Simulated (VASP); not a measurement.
# Bi2Te3 (Tellurobismuthite): Bi into a neighbouring Bi vacancy, part 2 of 5

Wanted: the minimum-energy path in Bi2Te3 (Tellurobismuthite) for this move: Bi into a neighbouring Bi vacancy. The start is a cell from a database of measured crystal structures.

VASP 6.6.1, plane waves and PAW; the level of theory is named at each step.

So far. Step 2 (Relax the host): The run ended after 19 ionic steps, 0.064 eV below its first step, once forces and stress met EDIFFG = -0.02. Step 2 (Relax the host): An edge changed by 4 % against the database cell. Without a dispersion term, weakly bound directions of a crystal swell by this much or more. The relaxed cell has a = 4.445, c = 31.809 Å (conventional setting).

### 3. Relax the host again, on a new basis

Level of this step: PBE; plane waves and PAW (Bi, Te) (VASP).

The volume changed by more than 5 %, so the plane waves of the start no longer fit; a second relaxation removes that error.

File INCAR:

```
SYSTEM = Bi2Te3
PREC = Accurate
ENCUT = 350
EDIFF = 1E-06
NELM = 120
ISMEAR = 0
SIGMA = 0.1
LREAL = .FALSE.
ALGO = Normal
GGA = PE
NBANDS = 20
LORBIT = 11
LWAVE = .FALSE.
LCHARG = .FALSE.
KPAR = 3
IBRION = 2
NSW = 30
ISIF = 3
EDIFFG = -0.02
POTIM = 0.4
```

File POSCAR:

```
Bi2Te3
1.0
    2.2223648281      1.2830829317     10.6030832330
   -2.2223648281      1.2830829317     10.6030832330
    0.0000000000     -2.5661658635     10.6030832330
Bi Te
2 3
Direct
    0.6023001758      0.6023001758      0.6023001758
    0.3976998242      0.3976998242      0.3976998242
    0.7853088985      0.7853088985      0.7853088985
    0.2146911015      0.2146911015      0.2146911015
    0.0000000000      0.0000000000      0.0000000000
```

File KPOINTS:

```
Automatic mesh
0
Gamma
5 5 5
0 0 0
```

PAW data sets: Bi and Te (PBE family, release 64).

Launch:

```bash
$ mpirun -np 3 vasp_std
```

What it wrote:

```text
[... set-up lines as in an earlier step ...]
 entering main loop
       N       E                     dE             d eps       ncg     rms          rms(c)
DAV:   1     0.997166576103E+02    0.99717E+02   -0.77407E+03   760   0.784E+02
DAV:   2    -0.105670829653E+02   -0.11028E+03   -0.10724E+03  1040   0.139E+02
DAV:   3    -0.184643312185E+02   -0.78972E+01   -0.78265E+01   896   0.407E+01
DAV:   4    -0.187103066311E+02   -0.24598E+00   -0.24577E+00  1120   0.798E+00
DAV:   5    -0.187118306153E+02   -0.15240E-02   -0.15238E-02   940   0.701E-01    0.739E+00
DAV:   6    -0.183739632654E+02    0.33787E+00   -0.81844E-01   828   0.396E+00    0.517E+00
DAV:   7    -0.183784204031E+02   -0.44571E-02   -0.26822E-01   820   0.254E+00    0.172E+00
DAV:   8    -0.183830323798E+02   -0.46120E-02   -0.36653E-02   860   0.938E-01    0.721E-01
DAV:   9    -0.183825644492E+02    0.46793E-03   -0.23800E-03   888   0.337E-01    0.368E-01
DAV:  10    -0.183828390342E+02   -0.27459E-03   -0.18175E-03   856   0.192E-01    0.977E-02
DAV:  11    -0.183828366906E+02    0.23437E-05   -0.15008E-04   848   0.638E-02    0.562E-02
DAV:  12    -0.183828432825E+02   -0.65920E-05   -0.25332E-05   936   0.263E-02    0.199E-02
DAV:  13    -0.183828453719E+02   -0.20894E-05   -0.55338E-06   800   0.118E-02    0.426E-03
DAV:  14    -0.183828460625E+02   -0.69061E-06   -0.68188E-07   432   0.467E-03
   1 F= -.18382846E+02 E0= -.18382844E+02  d E =-.183828E+02
 curvature:   0.00 expect dE= 0.000E+00 dE for cont linesearch  0.000E+00
 trial: gam= 0.00000 g(F)=  0.220E-04 g(S)=  0.224E-04 ort = 0.000E+00 (trialstep = 0.100E+01)
 search vector abs. value=  0.444E-04
 reached required accuracy - stopping structural energy minimisation
```

Elapsed: 55 s, on 3 MPI ranks of Intel Xeon 6975P-C (Granite Rapids), shared host; peak memory 2 GiB.

From OUTCAR (step 3):

```text
  LATTYP: Found a trigonal (rhomboedric) cell.
 ALAT       =    10.9091970962
 COS(alpha) =     0.9170005662

The static configuration has the point symmetry D_3d.

 Found     19 irreducible k-points:

   dimension x,y,z NGX =    70 NGY =   70 NGZ =   70
   dimension x,y,z NGXF=   140 NGYF=  140 NGZF=  140

   ENCUT  =  350.0 eV  25.72 Ry    5.07 a.u.  16.64 16.64 16.64*2*pi/ulx,y,z

   NELECT =      28.0000    total number of electrons

 E-fermi :   4.9982

 k-point     1 :       0.0000    0.0000    0.0000
  band No.  band energies     occupation
    ...
     10       3.4277      2.00000
     11       3.4277      2.00000
     12       4.1203      2.00000
     13       4.1203      2.00000
     14       4.7621      1.99916
     15       5.2343      0.00084
     16       5.7891      0.00000
     17       5.7891      0.00000
     18       6.7901      0.00000
     19       6.9941      0.00000
    ...

 k-point     2 :       0.2000   -0.0000    0.0000
  band No.  band energies     occupation
    ...
     10       3.0948      2.00000
     11       3.5195      2.00000
     12       3.9535      2.00000
     13       4.0603      2.00000
     14       4.4060      2.00000
     15       5.9993      0.00000
     16       6.3290      0.00000
     17       6.4784      0.00000
     18       7.1492      0.00000
     19       7.2420      0.00000
    ...

  Total        0.0058668      0.0058668      0.0531956      0.0000000     -0.0000000      0.0000000
  in kB        0.0518157      0.0518157      0.4698212      0.0000000     -0.0000000      0.0000000
  external PRESSURE =       0.1911509 kB  Pullay stress =       0.0000000 kB

  energy-cutoff  :      350.00
  volume of cell :      181.41
      direct lattice vectors                 reciprocal lattice vectors
     2.222364828  1.283082932 10.603083233     0.224985562  0.129895475  0.031437397
    -2.222364828  1.283082932 10.603083233    -0.224985562  0.129895475  0.031437397
     0.000000000 -2.566165864 10.603083233     0.000000000 -0.259790950  0.031437397

 POSITION                                       TOTAL-FORCE (eV/Angst)
 -----------------------------------------------------------------------------------
      0.00000     -0.00000     19.15872         0.000000     -0.000000      0.016814
      0.00000     -0.00000     12.65053         0.000000      0.000000     -0.016814
      0.00000     -0.00000     24.98009         0.000000      0.000000     -0.001661
      0.00000     -0.00000      6.82916         0.000000     -0.000000      0.001661
      0.00000      0.00000      0.00000         0.000000      0.000000      0.000000
 -----------------------------------------------------------------------------------
    total drift:                               -0.000000     -0.000000      0.000000

  FREE ENERGIE OF THE ION-ELECTRON SYSTEM (eV)
  ---------------------------------------------------
  free  energy   TOTEN  =       -18.3828460625 eV

  energy  without entropy=      -18.3828426306  energy(sigma->0) =      -18.38284435

 total charge
# of ion       s       p       d       tot
------------------------------------------
    1        1.804   1.580   0.120   3.505
    2        1.804   1.580   0.120   3.505
    3        1.401   1.916   0.019   3.336
    4        1.401   1.916   0.019   3.336
    5        1.382   1.972   0.020   3.374
--------------------------------------------------
tot          7.793   8.963   0.299  17.055

[... 3 parts as in an earlier step ...]

[... 7 further parts left out ...]
```

CONTCAR:

```
Bi2Te3
   1.00000000000000
     2.2223648280999999    1.2830829317000001   10.6030832329999996
    -2.2223648280999999    1.2830829317000001   10.6030832329999996
     0.0000000000000000   -2.5661658635000002   10.6030832329999996
  Bi              Te
     2     3
Direct
     0.6023001757999964    0.6023001757999964    0.6023001757999964
     0.3976998241999965    0.3976998241999965    0.3976998241999965
     0.7853088984999985    0.7853088984999985    0.7853088984999985
     0.2146911015000015    0.2146911015000015    0.2146911015000015
     0.0000000000000000    0.0000000000000000    0.0000000000000000
```

Little changed from the start: no atom moved by 0.005 Å and no cell edge by 0.1 %.

This step gave:

* electronic cycles: 14
* gap on the k-mesh: 0.4722 eV
* least direct gap on the k-mesh: 0.4722 eV

The start already met the threshold, so nothing moved.

### 4. Relax the start

This step: PBE, spin-polarised, with small moments to start from; plane waves and PAW (Bi, Te) (VASP 6.6.1).

System of this step: Tellurobismuthite. The cell holds 19 atoms: 7 Bi and 12 Te. Its edges and angles: a = 10.909 Å, b = 21.818 Å, c = 21.818 Å, α = 23.5°, β = 23.5°, γ = 23.5°. It derives from Bi2Te3 (Tellurobismuthite). Nearest the centre at fractional (0.500, 0.250, 0.250): Te9 at 2.96 Å, Te14 at 2.97 Å, Te8 at 2.97 Å, Te10 at 2.98 Å, Te13 at 3.02 Å, Te12 at 3.03 Å, Bi4 at 3.24 Å, Te11 at 5.31 Å.

A path needs two true minima; the start is relaxed with symmetry off.

File INCAR:

```
SYSTEM = Bi7Te12
PREC = Normal
ENCUT = 280
EDIFF = 1E-05
NELM = 120
ISMEAR = 0
SIGMA = 0.05
LREAL = Auto
ALGO = Fast
GGA = PE
NBANDS = 82
ISPIN = 2
MAGMOM = 0 0 0 0 0 0 0 0 0.6 0.6 0 0 0 0.6 0 0 0 0 0
LORBIT = 11
LWAVE = .FALSE.
LCHARG = .FALSE.
NCORE = 3
IBRION = 2
NSW = 60
ISIF = 2
EDIFFG = -0.05
POTIM = 0.4
MAXMIX = 40
ISYM = 0
```

File POSCAR:

```
Bi7Te12
1.0
    2.2223648281      1.2830829317     10.6030832330
   -4.4447296562      2.5661658634     21.2061664660
    0.0000000000     -5.1323317270     21.2061664660
Bi Te
7 12
Direct
    0.6061974561      0.3015436990      0.7991194791
    0.5990690342      0.8053983484      0.2989383838
    0.6016229577      0.8032276133      0.7997550077
    0.3994409186      0.1983969480      0.1989479460
    0.3936596366      0.2001436491      0.6991215716
    0.4003137721      0.6974622510      0.1986547769
    0.3935184191      0.7002775719      0.6995206340
    0.7880636015      0.3952719343      0.3896090764
    0.7680920772      0.3962454869      0.8975069909
    0.7841008294      0.8939501497      0.3921677444
    0.7917122137      0.8863264439      0.8954246693
    0.2259799594      0.1037980974      0.1058739248
    0.2082019642      0.1064138624      0.6116797475
    0.2115635065      0.6052912214      0.1103193116
    0.2118507595      0.6062495556      0.6097690365
    0.0002037660     -0.0003277630     -0.0002516147
    0.0051885987     -0.0000773955      0.4977856953
   -0.0020963127      0.5026336434     -0.0020584061
    0.0017465316      0.4969172969      0.5030718914
```

File KPOINTS:

```
Automatic mesh
0
Gamma
3 2 2
0 0 0
```

Launch:

```bash
$ mpirun -np 3 vasp_std
```

What it wrote:

```text
[banner, memory and clock lines left out]
running    3 mpi-ranks, on    1 nodes
[...]
LDA part: xc-table for (Slater+PW92), standard interpolation
 POSCAR, INCAR and KPOINTS ok, starting setup
[...]
entering main loop
       N       E                     dE             d eps       ncg     rms          rms(c)
DAV:   1     0.366965222140E+03    0.36697E+03   -0.25291E+04  2624   0.621E+02
DAV:   2    -0.309699760935E+02   -0.39794E+03   -0.38150E+03  3320   0.131E+02
DAV:   3    -0.664034538295E+02   -0.35433E+02   -0.34825E+02  3096   0.410E+01
DAV:   4    -0.677430007718E+02   -0.13395E+01   -0.13376E+01  3432   0.855E+00
[...]
RMM:  14    -0.667351306682E+02   -0.21132E-03   -0.31500E-04  2660   0.482E-02    0.392E-02
RMM:  15    -0.667351866941E+02   -0.56026E-04   -0.10826E-04  2619   0.271E-02    0.189E-02
RMM:  16    -0.667351953915E+02   -0.86974E-05   -0.28117E-05  2021   0.139E-02
   1 F= -.66735195E+02 E0= -.66726246E+02  d E =-.667352E+02  mag=     2.2044
[... from here on, the cycles between the ionic steps are left out ...]
   2 F= -.66787399E+02 E0= -.66778655E+02  d E =-.522035E-01  mag=     2.1962
   3 F= -.66857601E+02 E0= -.66849322E+02  d E =-.122406E+00  mag=     2.1818
   4 F= -.66858319E+02 E0= -.66850100E+02  d E =-.123123E+00  mag=     2.1831
   5 F= -.66877360E+02 E0= -.66869379E+02  d E =-.190411E-01  mag=     2.1689
   6 F= -.66897548E+02 E0= -.66889819E+02  d E =-.392288E-01  mag=     2.1383
   7 F= -.66897872E+02 E0= -.66890150E+02  d E =-.395538E-01  mag=     2.1404
   8 F= -.66913209E+02 E0= -.66905509E+02  d E =-.153362E-01  mag=     2.1299
   9 F= -.66935253E+02 E0= -.66926714E+02  d E =-.373804E-01  mag=     2.0485
  10 F= -.66952829E+02 E0= -.66943079E+02  d E =-.175758E-01  mag=     1.9361
  11 F= -.67000481E+02 E0= -.66992410E+02  d E =-.652278E-01  mag=     0.1649
  12 F= -.67027958E+02 E0= -.67022273E+02  d E =-.927051E-01  mag=     0.0012
  13 F= -.67034358E+02 E0= -.67027867E+02  d E =-.991052E-01  mag=     0.1001
  14 F= -.67037909E+02 E0= -.67031816E+02  d E =-.102656E+00  mag=     0.0372
  15 F= -.67041244E+02 E0= -.67035266E+02  d E =-.333506E-02  mag=     0.0249
  16 F= -.67050530E+02 E0= -.67044806E+02  d E =-.126207E-01  mag=    -0.0046
  17 F= -.67064420E+02 E0= -.67058930E+02  d E =-.265104E-01  mag=    -0.0057
  18 F= -.67050084E+02 E0= -.67043987E+02  d E =-.121745E-01  mag=     0.0026
  19 F= -.67067513E+02 E0= -.67062000E+02  d E =-.296042E-01  mag=    -0.0028
  20 F= -.67080323E+02 E0= -.67074845E+02  d E =-.128092E-01  mag=    -0.0019
  21 F= -.67115635E+02 E0= -.67110233E+02  d E =-.481218E-01  mag=     0.0010
  22 F= -.67170100E+02 E0= -.67164681E+02  d E =-.102587E+00  mag=     0.0038
[...]
hard stop encountered!  aborting job ...
[...]
|     The electronic self-consistency was not achieved in the given           |
[...]
soft stop encountered!  aborting job ...
  23 F= -.67168305E+02 E0= -.67162205E+02  d E =-.121993E-01  mag=    -0.0183
 deleting file STOPCAR
```

Run time: 54 min. Hardware: 3 MPI ranks; peak memory 1.8 GiB.

The steps of the relaxation:

| step | energy less that of the first step (eV) | largest force (eV/Å) |
| --- | --- | --- |
| 1 | 0.0000 | 0.7986 |
| 2 | -0.0522 | 0.5927 |
| 3 | -0.1224 | 0.2345 |
| 4 | -0.1231 | 0.2613 |
| 5 | -0.1422 | 0.1921 |
| 6 | -0.1624 | 0.1802 |
| 7 | -0.1627 | 0.1804 |
| 8 | -0.1780 | 0.1664 |
| 9 | -0.2001 | 0.1825 |
| 10 | -0.2176 | 0.1844 |
| 11 | -0.2653 | 0.4288 |
| 12 | -0.2928 | 0.7992 |
| 13 | -0.2992 | 0.5829 |
| 14 | -0.3027 | 0.6098 |
| 15 | -0.3060 | 0.6176 |
| 16 | -0.3153 | 0.6419 |
| 17 | -0.3292 | 0.7046 |
| 18 | -0.3149 | 0.8321 |
| 19 | -0.3323 | 0.7332 |
| 20 | -0.3451 | 0.7072 |
| 21 | -0.3804 | 0.6294 |
| 22 | -0.4349 | 0.4775 |

The atoms that moved most (Å):

| atom | dx | dy | dz | length |
| --- | --- | --- | --- | --- |
| Te11 | -0.183 | -0.013 | 0.656 | 0.681 |
| Te12 | 0.166 | 0.106 | -0.562 | 0.595 |
| Bi7 | 0.063 | 0.004 | -0.302 | 0.308 |
| Bi1 | 0.002 | -0.095 | -0.229 | 0.247 |
| Bi5 | 0.074 | 0.000 | 0.205 | 0.218 |
| Bi6 | 0.009 | 0.007 | 0.206 | 0.206 |
| Bi2 | 0.006 | 0.023 | -0.191 | 0.193 |
| Te19 | -0.075 | 0.049 | 0.120 | 0.150 |

Final coordinates:

```xyz
19
Lattice="2.2224 1.2831 10.6031 -4.4447 2.5662 21.2062 0.0000 -5.1323 21.2062" Properties=species:S:1:pos:R:3 pbc="T T T"
Bi    0.0089   -2.6444   29.5398
Bi   -2.2427    1.3241   29.5795
Bi   -2.2451   -1.2971   40.2422
Bi    0.0224    0.0402   12.7822
Bi    0.0597   -2.5699   23.4492
Bi   -2.2017    1.2905   23.4538
Bi   -2.1748   -1.2845   33.5553
Te    0.0241    0.0198   25.1189
Te   -0.0586   -2.5120   35.6330
Te   -2.2077    1.1925   35.6651
Te   -2.3625   -1.3180   46.8349
Te    0.2066    0.1189    6.2807
Te   -0.0234   -2.6106   17.3289
Te   -2.2450    1.2502   17.3622
Te   -2.2580   -1.3129   28.0114
Te   -0.0170   -0.0146    0.0199
Te   -0.0422   -2.5264   10.6138
Te   -2.2083    1.2364   10.5995
Te   -2.2803   -1.2555   21.3441
```

The stop cut the electronic loop of the last step short, so that step is set aside; the step before it may be unsound too where the loop had begun to diverge.

The run met its time limit with a largest force of 0.48 eV/Å at its last finished step, so it is continued.

(Part 2 of 5 ends here.)

[Lines on the potential files, build, host, timing and source positions are cut from VASP's logs without a mark.]

[Logs are printed without paths, hosts, clocks, repeated set-up lines and the standing remarks that a program may print on its own settings, such as how far it seeks lower states.]

[Hosts, paths, dates, database ids (printed as entryN), source tags and the programs' standing remarks are cut or masked in the printed files.]

[Runs that stopped without an error message from VASP are left out.]
